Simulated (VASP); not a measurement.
# Li2Ca (Fd-3m) in VASP: notebook, part 3 of 3

VASP 6.6.1. Earlier steps stand in the parts before.

## 4. Single point, r2SCAN

This run uses another cell than the first one, of 11.30 Å³/atom.

File POSCAR:

```
Li2Ca
1.0
    0.0000000000      3.2361579735      3.2361579735
    3.2361579735      0.0000000000      3.2361579735
    3.2361579735      3.2361579735      0.0000000000
Li Ca
4 2
Direct
    0.1250000000      0.1250000000      0.1250000000
    0.6250000000      0.1250000000      0.1250000000
    0.1250000000      0.1250000000      0.6250000000
    0.1250000000      0.6250000000      0.1250000000
    0.5000000000      0.5000000000      0.5000000000
    0.7500000000      0.7500000000      0.7500000000
```

File INCAR.step1:

```
ALGO     = Normal         # electronic algorithm
EDIFF    = 1E-4           # SCF threshold, eV
ENCUT    = 520            # plane-wave cutoff, eV
GGA      = PE             # functional
ISMEAR   = 0              # smearing method
LASPH    = True           # aspherical terms in the spheres
LCHARG   = False          # write CHGCAR
LREAL    = False          # projectors in reciprocal space
LWAVE    = True           # write WAVECAR
NBANDS   = 25             # bands
NELM     = 60             # most SCF steps
PREC     = Accurate       # precision mode
SIGMA    = 0.1            # smearing width, eV
```

File INCAR.step2:

```
ALGO     = Normal         # electronic algorithm
EDIFF    = 1E-6           # SCF threshold, eV
ENCUT    = 520            # plane-wave cutoff, eV
ISIF     = 2              # what is computed and relaxed
ISMEAR   = 0              # smearing method
ISTART   = 1            
LASPH    = True           # aspherical terms in the spheres
LCHARG   = True           # write CHGCAR
LELF     = True           # ELF
LMIXTAU  = True         
LREAL    = False          # projectors in reciprocal space
LVHAR    = True         
LWAVE    = False          # write WAVECAR
METAGGA  = R2SCAN         # meta-GGA
NBANDS   = 25             # bands
NELM     = 60             # most SCF steps
PREC     = Accurate       # precision mode
SIGMA    = 0.1            # smearing width, eV
```

File KPOINTS:

```
k-points
0
Gamma
  10 10 10
```

Potentials or basis: VASP PAW PBE potentials, release 64 (Li_sv, Ca_sv).

Started as:

```bash
$ cat potpaw_PBE.64/Li_sv/POTCAR potpaw_PBE.64/Ca_sv/POTCAR > POTCAR
$ cp INCAR.step1 INCAR
$ mpirun -np 1 vasp_std > vasp.out
$ cp INCAR.step2 INCAR
$ mpirun -np 1 vasp_std > vasp.out
```

OUTCAR:

```text
EDIFF = 1E-6
   ENCUT = 520
   ISIF = 2
   ISMEAR = 0
   ISTART = 1
   LASPH = True
   LREAL = False
   METAGGA = R2SCAN
   NELM = 60
   PREC = Accurate

 ion  position               nearest neighbor table
   1  0.125  0.125  0.125-   2 2.29   3 2.29   4 2.29   3 2.29   4 2.29   2 2.29   6 2.68   5 2.68
                             6 2.68   5 2.68   6 2.68   5 2.68
   2  0.625  0.125  0.125-   1 2.29   3 2.29   4 2.29   1 2.29   3 2.29   4 2.29   5 2.68   6 2.68
                             5 2.68   5 2.68   6 2.68   6 2.68
   3  0.125  0.125  0.625-   1 2.29   1 2.29   2 2.29   4 2.29   4 2.29   2 2.29   6 2.68   5 2.68
                             6 2.68   5 2.68   6 2.68   5 2.68
   4  0.125  0.625  0.125-   1 2.29   3 2.29   1 2.29   2 2.29   3 2.29   2 2.29   5 2.68   6 2.68
                             5 2.68   6 2.68   6 2.68   5 2.68
   5  0.500  0.500  0.500-   1 2.68   3 2.68   4 2.68   1 2.68   2 2.68   3 2.68   1 2.68   2 2.68
                             4 2.68   2 2.68   4 2.68   3 2.68   6 2.80   6 2.80   6 2.80   6 2.80
   6  0.750  0.750  0.750-   2 2.68   4 2.68   1 2.68   2 2.68   4 2.68   1 2.68   2 2.68   3 2.68
                             1 2.68   3 2.68   4 2.68   3 2.68   5 2.80   5 2.80   5 2.80   5 2.80

  LATTYP: Found a face centered cubic cell.
 ALAT       =     6.4723159470

  Lattice vectors:

 A1 = (   0.0000000000,   3.2361579735,   3.2361579735)
 A2 = (   3.2361579735,   0.0000000000,   3.2361579735)
 A3 = (   3.2361579735,   3.2361579735,   0.0000000000)

Analysis of symmetry for initial positions (statically):
=====================================================================
 Subroutine PRICEL returns:
 Original cell was already a primitive cell.

 Routine SETGRP: Setting up the symmetry group for a
 face centered cubic supercell.

 Subroutine GETGRP returns: Found 48 space group operations
 (whereof 24 operations were pure point group operations)
 out of a pool of 48 trial point group operations.

The static configuration has the point symmetry T_d .
 The point group associated with its full space group is O_h .

Analysis of symmetry for dynamics (positions and initial velocities):
=====================================================================
 Subroutine PRICEL returns:
 Original cell was already a primitive cell.

 Routine SETGRP: Setting up the symmetry group for a
 face centered cubic supercell.

 Subroutine GETGRP returns: Found 48 space group operations
 (whereof 24 operations were pure point group operations)
 out of a pool of 48 trial point group operations.

The dynamic configuration has the point symmetry T_d .
 The point group associated with its full space group is O_h .

 Subroutine INISYM returns: Found 48 space group operations
 (whereof 24 operations are pure point group operations),
 and found     1 'primitive' translations

----------------------------------------------------------------------------------------

                                     Primitive cell

  volume of cell :      67.7827

  direct lattice vectors                    reciprocal lattice vectors
     0.000000000  3.236157974  3.236157974    -0.154504200  0.154504200  0.154504200
     3.236157974  0.000000000  3.236157974     0.154504200 -0.154504200  0.154504200
     3.236157974  3.236157974  0.000000000     0.154504200  0.154504200 -0.154504200

[... 52 lines left out ...]
  0.400000  0.000000  0.000000      8.000000
  0.500000  0.000000  0.000000      4.000000
[... 16 lines left out ...]
  0.300000  0.300000  0.000000      6.000000
  0.400000  0.300000  0.000000     24.000000
 [... further k-points ...]
   k-points           NKPTS =     47   k-points in BZ     NKDIM =     47   number of bands    NBANDS=     25
   number of dos      NEDOS =    301   number of ions     NIONS =      6
   total plane-waves  NPLWV =  46656
   dimension x,y,z NGX =    36 NGY =   36 NGZ =   36
   dimension x,y,z NGXF=    72 NGYF=   72 NGZF=   72
   ions per type =               4   2
   NGX,Y,Z   is equivalent  to a cutoff of  13.08, 13.08, 13.08 a.u.
   NGXF,Y,Z  is equivalent  to a cutoff of  26.15, 26.15, 26.15 a.u.
 SYSTEM =  unknown system
   PREC   = accura    normal or accurate (medium, high low for compatibility)
   ISTART =      1    job   : 0-new  1-cont  2-samecut
   ICHARG =      0    charge: 1-file 2-atom 10-const
   ISPIN  =      1    spin polarized calculation?
   LNONCOLLINEAR =      F non collinear calculations
   LSORBIT =      F    spin-orbit coupling
   LASPH  =      T    aspherical Exc in radial PAW
   ENCUT  =  520.0 eV  38.22 Ry    6.18 a.u.   8.51  8.51  8.51*2*pi/ulx,y,z
   NELM   =     60;   NELMIN=  2; NELMDL=  0     # of ELM steps
   EDIFF  = 0.1E-05   stopping-criterion for ELM
   LREAL  =      F    real-space projection
   EDIFFG = 0.1E-04   stopping-criterion for IOM
   NSW    =      0    number of steps for IOM
   IBRION =     -1    ionic relax: 0-MD 1-quasi-New 2-CG
   NFREE  =      0    steps in history (QN), initial steepest desc. (CG)
   ISIF   =      2    stress and relaxation
   ISYM   =      2    0-nonsym 1-usesym 2-fastsym
   POTIM  = 0.5000    time-step for ionic-motion
   TEBEG  =    0.0;   TEEND  =   0.0 temperature during run
   PSTRESS=    0.0 pullay stress
   NELECT =      32.0000    total number of electrons
   NUPDOWN=      -1.0000    fix difference up-down
   EMIN   =  10.00;   EMAX   =-10.00  energy-range for DOS
   EFERMI =   0.00;   METHOD = LEGACY
   ISMEAR =     0;   SIGMA  =   0.10  broadening in eV -4-tet -1-fermi 0-gaus
   EFERMI_NEDOS =   21; number of points for ismear=-14 and -15
   IALGO  =     38    algorithm
   IMIX   =      4    mixing-type and parameters
     AMIX     =   0.40;   BMIX     =  1.00
     AMIX_MAG =   1.60;   BMIX_MAG =  1.00
  volume/ion in A,a.u.               =      11.30        76.24
  Fermi-wavevector in a.u.,A,eV,Ry     =   1.274731  2.408892 22.108629  1.624938
  Thomas-Fermi vector in A             =   2.407482
   LORBIT       =      0    0 simple, 1 ext, 2 COOP (PROOUT), +10 PAW based schemes
   METAGGA = R2SCAN    functional components
   LHFCALC =     F    Hartree Fock is set to
   AEXX    =    0.0000 exact exchange contribution
   IVDW    =     0    specifies the selected vdW correction
   LEPSILON=     F    determine dielectric tensor
   LRPA    =     F    only Hartree local field effects (RPA)
 non-spin polarized calculation
 Gauss-broadening in eV      SIGMA  =   0.10
  energy-cutoff  :      520.00
  volume of cell :       67.78
 maximum number of plane-waves:      1850
 NGX is ok and might be reduce to    36
   NGX = 17   NGY = 17   NGZ = 17

 number of electron      31.9999984 magnetization

 Free energy of the ion-electron system (eV)
  ---------------------------------------------------
  ext. energy  EPLUGINS =         0.00000000
  ---------------------------------------------------
  free energy    TOTEN  =       -13.27503140 eV

  energy without entropy =      -13.26121628  energy(sigma->0) =      -13.26812384

 E-fermi :   5.9241     XC(G=0): -11.0391

 val. band max:        5.8966299319   @ k =   0.1000   0.1000   0.0000
 cond. band min:       5.9337927380   @ k =   0.4000   0.2000   0.0000
 fundamental gap:      0.0371628062
 Fermi energy:         5.9241255392

 k-point     1 :       0.0000    0.0000    0.0000
  band No.  band energies     occupation
      1     -41.4997      2.00000
      2     -41.2370      2.00000
      3     -41.2369      2.00000
      4     -41.2369      2.00000
      5     -36.3626      2.00000
      6     -35.9013      2.00000
[... 661 lines left out ...]
     24      11.4512      0.00000
     25      11.6951      0.00000

 [... further k-points ...]

------------------------ aborting loop because EDIFF is reached ----------------------------------------

  FORCE on cell =-STRESS in cart. coord.  units (eV):
  Direction    XX          YY          ZZ          XY          YZ          ZX
  --------------------------------------------------------------------------------------
  -------------------------------------------------------------------------------------
  Total       25.5588546     25.5588546     25.5588546      0.0000000      0.0000000      0.0000000
  in kB      604.1333809    604.1333809    604.1333809      0.0000000      0.0000000      0.0000000
  external PRESSURE =     604.1333809 kB  Pullay stress =       0.0000000 kB

 VOLUME and BASIS-vectors are now :
 -----------------------------------------------------------------------------
  energy-cutoff  :      520.00
  volume of cell :       67.78
      direct lattice vectors                 reciprocal lattice vectors
     0.000000000  3.236157974  3.236157974    -0.154504200  0.154504200  0.154504200
     3.236157974  0.000000000  3.236157974     0.154504200 -0.154504200  0.154504200
     3.236157974  3.236157974  0.000000000     0.154504200  0.154504200 -0.154504200

 POSITION                                       TOTAL-FORCE (eV/Angst)
 -----------------------------------------------------------------------------------
      0.80904      0.80904      0.80904        -0.000000     -0.000000      0.000000
      0.80904      2.42712      2.42712        -0.000000     -0.000000      0.000000
      2.42712      2.42712      0.80904        -0.000000     -0.000000      0.000000
      2.42712      0.80904      2.42712        -0.000000     -0.000000      0.000000
      3.23616      3.23616      3.23616        -0.000000     -0.000000     -0.000000
      4.85424      4.85424      4.85424         0.000000      0.000000      0.000000
 -----------------------------------------------------------------------------------
    total drift:                                0.000000      0.000000      0.000000

  FREE ENERGIE OF THE ION-ELECTRON SYSTEM (eV)
  ---------------------------------------------------
  free  energy   TOTEN  =       -13.2750313976 eV

  energy  without entropy=      -13.2612162771  energy(sigma->0) =      -13.26812384
```

Run time: 9.7 min. Hardware: 1 thread of Oxide Virtual Turin-like, shared host; peak memory 0.22 GiB.

What came out:

| Property | Result |
| --- | --- |
| Free energy | -13.2750 eV |
| Band gap on the k mesh | zero (bands 16 and 17 overlap by 0.46 eV) |

Levels at points of the mesh, in eV from the Fermi level:
```tsv
k point	band 13	band 14	band 15	band 16	band 17	band 18	band 19	band 20
(0.00, 0.00, 0.00)	-4.69	-0.64	-0.64	0.06	0.06	0.06	0.13	1.89
(0.50, 0.00, 0.00)	-3.15	-2.08	-0.39	-0.39	0.32	0.82	0.82	2.15
(0.50, 0.50, 0.00)	-2.19	-2.19	-1.04	-1.04	0.83	0.83	2.37	2.37
```

Caveat: the cutoff is under 1.25 times the usual one of these potentials, so pressure, stress and relaxed cells hold a basis-set (Pulay) error; the PAW data sets were made with another functional, which shifts forces and pressure a little.

## 5. Single point, r2SCAN

This run uses another cell than the first one, of 21.00 Å³/atom.

Edit POSCAR of step 4 so:

```diff
@@ -2,5 +2,5 @@
 1.0
-    0.0000000000      3.2361579735      3.2361579735
-    3.2361579735      0.0000000000      3.2361579735
-    3.2361579735      3.2361579735      0.0000000000
+    0.0000000000      3.9788470551      3.9788470551
+    3.9788470551      0.0000000000      3.9788470551
+    3.9788470551      3.9788470551      0.0000000000
 Li Ca
```

File INCAR.step1:

```
SYSTEM = Li2Ca
PREC = Accurate
ENCUT = 520
ISMEAR = 0
SIGMA = 0.1
LREAL = .False.
LASPH = .True.
NELM = 60
NBANDS = 25
GGA = PE
ALGO = Normal
EDIFF = 1E-4
LWAVE = .True.
LCHARG = .False.
```

File INCAR.step2:

```
SYSTEM = Li2Ca
PREC = Accurate
ENCUT = 520
EDIFF = 1E-7
ISMEAR = 0
SIGMA = 0.1
LREAL = .False.
LASPH = .True.
NELM = 60
ALGO = Normal
ISIF = 2
LWAVE = .False.
LCHARG = .True.
METAGGA = R2SCAN
LMIXTAU = .True.
LELF = .True.
LVHAR = .True.
NBANDS = 25
ISTART = 1
```

File KPOINTS:

```
Automatic mesh
0
Gamma
  8 8 8
  0 0 0
```

Started as:

```bash
$ cat potpaw_PBE.64/Li_sv/POTCAR potpaw_PBE.64/Ca_sv/POTCAR > POTCAR
$ cp INCAR.step1 INCAR
$ mpirun -np 1 vasp_std > vasp.out
$ cp INCAR.step2 INCAR
$ mpirun -np 1 vasp_std > vasp.out
```

It took 9.5 min on 1 thread of Oxide Virtual Turin-like, shared host; peak memory 0.29 GiB.

It converged, with:

| Property | Result |
| --- | --- |
| Free energy | -22.8032 eV |
| Band gap on the k mesh | zero (bands 16 and 17 overlap by 0.46 eV) |

Levels at points of the mesh, in eV from the Fermi level:
| k point | band 12 | band 13 | band 14 | band 15 | band 16 | band 17 | band 18 | band 19 | band 20 | band 21 |
| --- | --- | --- | --- | --- | --- | --- | --- | --- | --- | --- |
| (0.00, 0.00, 0.00) | -23.37 | -4.54 | 0.10 | 0.10 | 0.10 | 0.36 | 0.36 | 0.52 | 1.21 | 1.21 |
| (0.50, 0.00, 0.00) | -23.35 | -3.14 | -2.60 | 0.04 | 0.04 | 0.41 | 0.64 | 0.64 | 1.36 | 1.58 |
| (0.50, 0.50, 0.00) | -23.33 | -2.36 | -2.36 | -0.91 | -0.91 | -0.23 | -0.23 | 2.14 | 2.14 | 2.26 |

Caveat: the cutoff is under 1.25 times the usual one of these potentials, so pressure, stress and relaxed cells hold a basis-set (Pulay) error; the PAW data sets were made with another functional, which shifts forces and pressure a little.

## 6. Summary

```tsv
cell	k mesh	gap on the mesh (eV)
a = 4.983 Å, angles 60.0°, 6 atoms	8 × 8 × 8	none
a = 5.354 Å, angles 60.0°, 6 atoms	8 × 8 × 8	none
a = 4.577 Å, angles 60.0°, 6 atoms	10 × 10 × 10	none
a = 5.627 Å, angles 60.0°, 6 atoms	8 × 8 × 8	none
```

Alike in all rows: task single point; level r2SCAN; potentials or basis VASP PAW PBE potentials, release 64 (Li_sv, Ca_sv); no spin polarisation; cutoff (eV) 520; smearing gaussian 0.1 eV.

Caveats: the cutoff is under 1.25 times the usual one of these potentials, so pressure, stress and relaxed cells hold a basis-set (Pulay) error; the PAW data sets were made with another functional, which shifts forces and pressure a little.

Absolute energies hang on the potentials; compare differences alone.

The gap in the log of VASP goes by the Fermi energy; the results here count the filled bands.